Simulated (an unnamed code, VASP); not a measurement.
# YF3 (Pnma) in two plane-wave programs, part 2 of 2

Aim: how closely do two programs agree when they are given the same cell, functional and k mesh? The two relaxations start from unlike cells of this crystal (the structure described is the unnamed code's start), so only their ends are compared.

VASP 6.6.1 and the unnamed code.

So far: The starting structure; VASP: relaxation of cell and atoms, PBEsol.

**3. The unnamed code: relaxation of cell and atoms, PBEsol**

Level of this step: the unnamed code beside VASP: Kohn-Sham DFT, plane waves, PBEsol (unnamed code).

The unnamed code runs on its default PAW (the set named soft_2) files.

Its own start cell and the same functional and mesh now go to the unnamed code.

input.yaml

```yaml
crystal:
  lattice:
    - [6.3881841, 0.0, 0.0]
    - [0.0, 6.8561961, 0.0]
    - [0.0, 0.0, 4.3553998]
  atoms:
    - { symbol: "Y", position: [0.63082763, 0.75, 0.93669724] }
    - { symbol: "Y", position: [0.86917237, 0.25, 0.43669724] }
    - { symbol: "Y", position: [0.13082763, 0.75, 0.56330276] }
    - { symbol: "Y", position: [0.36917237, 0.25, 0.06330276] }
    - { symbol: F, position: [0.16554485, 0.43706078, 0.38135667] }
    - { symbol: F, position: [0.33445515, 0.56293922, 0.88135667] }
    - { symbol: F, position: [0.66554485, 0.06293922, 0.11864333] }
    - { symbol: F, position: [0.83445515, 0.93706078, 0.61864333] }
    - { symbol: F, position: [0.52183381, 0.25, 0.58597858] }
    - { symbol: F, position: [0.97816619, 0.75, 0.08597858] }
    - { symbol: F, position: [0.02183381, 0.25, 0.91402142] }
    - { symbol: F, position: [0.47816619, 0.75, 0.41402142] }
    - { symbol: F, position: [0.16554485, 0.06293922, 0.38135667] }
    - { symbol: F, position: [0.33445515, 0.93706078, 0.88135667] }
    - { symbol: F, position: [0.66554485, 0.43706078, 0.11864333] }
    - { symbol: F, position: [0.83445515, 0.56293922, 0.61864333] }
basis:
  ecutwfc: 420
  xc_grid: 2
hamiltonian:
  xc: pbesol
kpoints:
  mp_grid: { grid: [5, 4, 7] }
scf:
  occupations: { method: fixed }
  max_iter: 100
relax:
  f_tol: 0.005
  max_steps: 60
  cell: {}
output:
  forces: true
  stress: true
checkpoint:
  write: "../cell.run"
  compress: false
  write_wavefunctions: false
  write_every: 100000
```

Launch:

```
$ dft run input.yaml --threads 4 --pin off --max-ram 7536MiB --backend cpu --events-out ev --progress --plain --runs-dir out
```

Numbers of over 12 decimals in the logs are rounded to 6 here.

Output:

```text
Engine: dft, aarch64-unknown-linux-gnu
Pseudopotentials: kind: paw
Pseudopotential: Y, paw, valence charge 11, recommended cutoff 420 eV (normal), Y.paw
Pseudopotential: F, paw, valence charge 7, recommended cutoff 420 eV (normal), F.paw
Functional definition: PBEsol
  exchange = pbesol_x
  correlation = pbesol_c
Crystal: 16 atoms, lattice volume = 190.761 Å³
Basis set: ecut = 420 eV, 3721 PW (Γ), exchange–correlation on 90×96×60 points (8 copies of the dense FFT grid, shifted against one another)
Bands: 80, of which v1, the nominal top of the filled ones, is band 64 counted from 1 (63 counted from 0)
Symmetry: 8 space group operations
Space group: Pnma (ITA 62), of the structure as read, at distance tolerance 5.8e-5 Å
k-points: 36 of 140
Non-local potential: Y, projectors of the file, l = 0: 3, l = 1: 2, l = 2: 2, l = 3: 1
Non-local potential: F, projectors of the file, l = 0: 2, l = 1: 2, l = 2: 1
PAW form: soft (Blöchl's): semilocal exchange-correlation on the pseudo side does not see the compensation charge
PAW frozen core: Y, regenerated for the run's functional, and the local potential with it (the file was generated under x = pbe(κ = 0.804, μ = 0.219515), c = pbe(β = 0.066725))
PAW frozen core: F, regenerated for the run's functional, and the local potential with it (the file was generated under x = pbe(κ = 0.804, μ = 0.219515), c = pbe(β = 0.066725))
PAW one-centre angular grid: Y, 590 points (default); XC on 64 Gauss nodes
PAW one-centre angular grid: F, 110 points (default); XC on 64 Gauss nodes
Initial density: superposition of atomic densities (neutral atoms: chi_scale 0, normalization atom), corrected by the library's trained network
Initial wavefunctions: pseudopotential atomic-orbital guess
Functional: x = pbesol(κ = 0.804, μ = 0.123457), c = pbesol(β = 0.046)
SCF iter   1: F=—  HF=-24818.636598 eV  |F-HF|=—  |Δ(HF+E_count)|=         —  Δρ=1.74e-2  dr2=3.62e-1  ethr=1.77e-3  ⟨swp⟩=4.1  Hψ=8804  notcnv=0  defer=488
preconditioner: auto → Resta (q_TF=auto, 2.553 Å⁻¹)  ε∞=3.8  [insulator: Δε(μ)=7.608 eV  Ē_g=17.477 eV  n_scr=54 (ndim 8)  ℏωp=29.5 eV  f_vac=0.034  ε∞_Penn≈3.8]
SCF iter   2: F=—  HF=-24818.537131 eV  |F-HF|=—  |Δ(HF+E_count)|=   9.95e-2  Δρ=2.91e-3  dr2=4.89e-3  ethr=2.83e-4  ⟨swp⟩=2.0  Hψ=4543  notcnv=0  defer=497
SCF iter   3: F=—  HF=-24818.537654 eV  |F-HF|=—  |Δ(HF+E_count)|=   5.23e-4  Δρ=1.20e-3  dr2=1.27e-3  ethr=3.82e-6  ⟨swp⟩=2.0  Hψ=3929  notcnv=0  defer=432
automatic band count: iteration 3 solves 78 bands in place of 80: the levels show a gap, and the empty bands left out lie too high to hold charge; the band table lists the bands solved (type scf.n_extra_bands for more)
SCF iter   4: F=—  HF=-24818.538404 eV  |F-HF|=—  |Δ(HF+E_count)|=   7.50e-4  Δρ=2.10e-4  dr2=5.50e-5  ethr=9.94e-7  ⟨swp⟩=3.0  Hψ=4895  notcnv=0  defer=432
SCF iter   5: F=—  HF=-24818.538186 eV  |F-HF|=—  |Δ(HF+E_count)|=   2.18e-4  Δρ=6.95e-5  dr2=5.65e-6  ethr=4.29e-8  ⟨swp⟩=2.0  Hψ=3993  notcnv=0  defer=268
SCF iter   6: F=—  HF=-24818.538191 eV  |F-HF|=—  |Δ(HF+E_count)|=   4.99e-6  Δρ=1.25e-5  dr2=2.14e-7  ethr=4.42e-9  ⟨swp⟩=2.0  Hψ=4462  notcnv=0  defer=273
SCF iter   7: F=-24818.538192 eV  HF=-24818.538192 eV  |F-HF|=3.00e-8  |Δ(HF+E_count)|=   5.41e-7  Δρ=2.84e-6  dr2=2.05e-8  ethr=7.81e-11  ⟨swp⟩=4.0  Hψ=8614  notcnv=0
SCF 1 converged in 7 iterations: F = -24818.538192 eV  dr2 = 2.05e-8
  greatest PAW one-centre occupation: 0.993 electrons in one spin orbital (limit 2), on the Y atom at site 3 (counted from 0), in its partial waves of l = 0
relax step   1: F+E_penalty+E_count = -24818.53819198 eV  Δ(F+E_penalty+E_count) = +0.000e0 eV  max|allowed force component| = 4.708e-2 eV/Å  Δτ_max = 0.0000 Å  P = -1.506 GPa  Ω = 190.761 Å³  (7 SCF iters, dr2 threshold 1.00e-7 eV, accepted)
[...]
relax step   6: F+E_penalty+E_count = -24818.55104114 eV  Δ(F+E_penalty+E_count) = +6.781e-3 eV  max|allowed force component| = 2.030e-3 eV/Å  Δτ_max = 0.0000 Å  P = -0.078 GPa  Ω = 189.238 Å³  stress off target by 1.56e-1 GPa  SCF on the basis re-selected at this cell (its energy is not comparable with the rows above)  (6 SCF iters)
[...]
relax step   7: F+E_penalty+E_count = -24818.55138082 eV  Δ(F+E_penalty+E_count) = -3.397e-4 eV  max|allowed force component| = 8.611e-4 eV/Å  Δτ_max = 0.0015 Å  P = +0.000 GPa  Ω = 189.180 Å³  energy of the carried Pulay correction = +2.463e-4 eV  (5 SCF iters, dr2 threshold 6.09e-8 eV, accepted)
[...]
relax step   8: F+E_penalty+E_count = -24818.55103245 eV  Δ(F+E_penalty+E_count) = +3.484e-4 eV  max|allowed force component| = 8.525e-4 eV/Å  Δτ_max = 0.0000 Å  P = -0.001 GPa  Ω = 189.180 Å³  stress off target by 1.46e-2 GPa  SCF on the basis re-selected at this cell (its energy is not comparable with the rows above)  (5 SCF iters)
basis re-selected at this cell: Δ(F+E_penalty+E_count) = +3.484e-4 eV, ΔP = -0.001 GPa vs the last step (what re-selecting the basis moved, of the pressure what is left beyond the Pulay correction that the steps carried, after the strain that the cell walked since its last selection, with what the two solves' SCF thresholds leave and, on support functions, any second-order correction that the steps lacked; it is no m [...]
SCF converged after 5 iterations
Free energy (F): -24818.551032 eV
Harris-Foulkes:  -24818.551032 eV  (|F-HF|=2.18e-11)
Internal energy: -24818.551032 eV  (E = F + TS)
E sigma→0 (E₀):  -24818.551032 eV
Fermi energy:    5.552142 eV
--- Per-component energies (eV) ---
  E_band       = -638.221662
  E_kinetic    = 3700.245642
  E_local      = -8157.633429  (includes V_loc(G=0)·N_el)
  E_nonlocal   = 1089.016235
  E_hartree    = 2879.555087
  E_xc         = -1638.159468
  E_vxc        = -2020.021641  (∫ρ·V_xc dr)
  E_paw        = -13418.314583  (= ΣΔE_a)
  E_vpaw       = -1008.963059  (= ΣTr[D̂ρ^β])
  E_aug_tail   = 0.024577  (compensation charges beyond the density's cutoff)
  E_ewald      = -9274.389498
  E_core_change = 1.104403  (= ΣΔE_core)
  E_smearing   = -0.000000  (= −TS)
  E_closure    = -0.000000  (closes the sum)
  Σ components = -24818.551032   (vs F -24818.551032, Δ=0.00e0)
--- Forces (eV/Å), atoms counted from 1 ---
  atom   1  Y      0.00085249     0.00000000    -0.00018298
  atom   2  Y     -0.00085249     0.00000000    -0.00018298
  atom   3  Y      0.00085249     0.00000000     0.00018298
  atom   4  Y     -0.00085249     0.00000000     0.00018298
  atom   5  F     -0.00001090    -0.00026604    -0.00004932
  atom   6  F      0.00001090     0.00026604    -0.00004932
  atom   7  F     -0.00001090     0.00026604     0.00004932
  atom   8  F      0.00001090    -0.00026604     0.00004932
  atom   9  F      0.00055342     0.00000000     0.00006505
  atom  10  F     -0.00055342     0.00000000     0.00006505
  atom  11  F      0.00055342    -0.00000000    -0.00006505
  atom  12  F     -0.00055342    -0.00000000    -0.00006505
  atom  13  F     -0.00001090     0.00026604    -0.00004932
  atom  14  F      0.00001090    -0.00026604    -0.00004932
  atom  15  F     -0.00001090    -0.00026604     0.00004932
  atom  16  F      0.00001090     0.00026604     0.00004932
  max |Σ_I F_I| component: 5.15e-19 eV/Å
--- Stress (GPa, compression-positive) ---
       -0.014629       0.000000       0.000000
        0.000000      -0.002217       0.000000
        0.000000       0.000000       0.012868
  P = ⅓ Tr σ = -0.0013 GPa (-0.013 kbar)
--- Relaxed structure (6 steps of the walk, 6 accepted, 2 SCFs on fresh bases) ---
  F+E_penalty+E_count = -24818.55103245 eV   max|allowed force component| = 8.525e-4 eV/Å   (the final SCF, on the basis selected at the relaxed cell)
  cell:  # Å, volume = 189.1801 Å³
    - [6.331036, 0.0, 0.0]
    - [0.0, 6.839362, 0.0]
    - [0.0, 0.0, 4.369031]
  atoms:
    - { symbol: Y, position: [0.630901, 0.750000, 0.938655] }
    - { symbol: Y, position: [0.869099, 0.25, 0.438655] }
    - { symbol: Y, position: [0.130901, 0.750000, 0.561345] }
    - { symbol: Y, position: [0.369099, 0.25, 0.061345] }
    - { symbol: F, position: [0.165059, 0.436858, 0.378009] }
    - { symbol: F, position: [0.334941, 0.563142, 0.878009] }
    - { symbol: F, position: [0.665059, 0.063142, 0.121991] }
    - { symbol: F, position: [0.834941, 0.936858, 0.621991] }
    - { symbol: F, position: [0.523104, 0.25, 0.589451] }
    - { symbol: F, position: [0.976896, 0.750000, 0.089451] }
    - { symbol: F, position: [0.023104, 0.25, 0.910549] }
    - { symbol: F, position: [0.476896, 0.750000, 0.410549] }
    - { symbol: F, position: [0.165059, 0.063142, 0.378009] }
    - { symbol: F, position: [0.334941, 0.936858, 0.878009] }
    - { symbol: F, position: [0.665059, 0.436858, 0.121991] }
    - { symbol: F, position: [0.834941, 0.563142, 0.621991] }
```

The job ended after 62 s (4 threads of Arm Neoverse V2, shared host; peak memory 0.84 GiB).

**4. Side by side**

Known differences besides the potentials themselves: fixed occupations in the unnamed code, narrow Gaussian smearing in VASP; the cutoff is 420 eV in the unnamed code and 600 eV in VASP; the unnamed code makes its cores anew for this functional, VASP keeps those of its PBE data sets; the unnamed code adds a Pulay correction to the stress that steers its cell, VASP none. Total energies have different zeros and are not compared.

Compared:

| quantity | unnamed code | VASP | difference |
| --- | --- | --- | --- |
| volume (Å³) | 189.18 | 188.48 | +0.37 % |
| edge a after relaxation, in the typed setting (Å) | 6.331 | 6.341 | -0.16 % |
| edge b after relaxation, in the typed setting (Å) | 6.839 | 6.831 | +0.12 % |
| edge c after relaxation, in the typed setting (Å) | 4.369 | 4.351 | +0.40 % |

**5. Outcome**

- difference in edge c after relaxation, in the typed setting (relaxation of cell and atoms, PBEsol): 0.40 %

The difference in edge c after relaxation, in the typed setting is 0.40 % (relaxation of cell and atoms, PBEsol), within the 1.2 % picked in this series as the mark of a large difference, as far as the stopping tolerances let one tell. Such differences can come from data sets, numerical settings and the points named under the comparisons, not from the functional's error against experiment.

[Lines on the potential files, build, host, timing and source positions are cut from VASP's logs without a mark.]

[Logs are printed without paths, hosts, clocks, repeated set-up lines and the standing remarks that a program may print on its own settings, such as how far it seeks lower states.]

[Hosts, paths, dates, database ids (printed as entryN), source tags and the programs' standing remarks are cut or masked in the printed files.]

[VASP runs that did not converge can be left out without a line of their own.]
